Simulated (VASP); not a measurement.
Here is a VASP 6.6.1 calculation.

Contents of INCAR:

```
  PREC = Accurate
  ENCUT = 520
  EDIFF = 1E-6
  ISMEAR = 0
  SIGMA = 0.15
  LREAL = F
  LASPH = T
  NELM = 80
  ALGO = Fast
  ISIF = 2
  LWAVE = F
  LCHARG = F
  GGA = PS
  NBANDS = 20
```

Contents of KPOINTS:

```
regular mesh
0
Gamma
  16 16 14
```

File POSCAR:

```
TiRh
1.0
    3.0627000000      0.0000000000      0.0000000000
    0.0000000000      3.0627000000      0.0000000000
    0.0000000000      0.0000000000      3.1825000000
Ti Rh
1 1
Direct
    0.5000000000      0.5000000000      0.5000000000
    0.0000000000      0.0000000000      0.0000000000
```

Potentials or basis: VASP PAW PBE potentials, release 64 (Ti_sv, Rh_pv).

Run with:

```sh
$ cat potpaw_PBE.64/Ti_sv/POTCAR potpaw_PBE.64/Rh_pv/POTCAR > POTCAR
$ mpirun -np 1 vasp_std > vasp.out
```

(1) Estimate the pressure.

(2) What does it give for the band gap on the k mesh?

## Answers

(1) -6.0 GPa.

(2) zero (an odd number of electrons rules out a gap without spin polarisation).

Caveat: the cell differs from its parent crystal (strain +0.025 along x and y, -0.050 along z); the cell stands under tension; the PAW data sets were made with another functional, which shifts forces and pressure a little.

The PBEsol single point behind this (2 atoms in its input) needed 2.7 min on one MPI rank of Intel Xeon 6975P-C (Granite Rapids). The host was shared with other jobs.
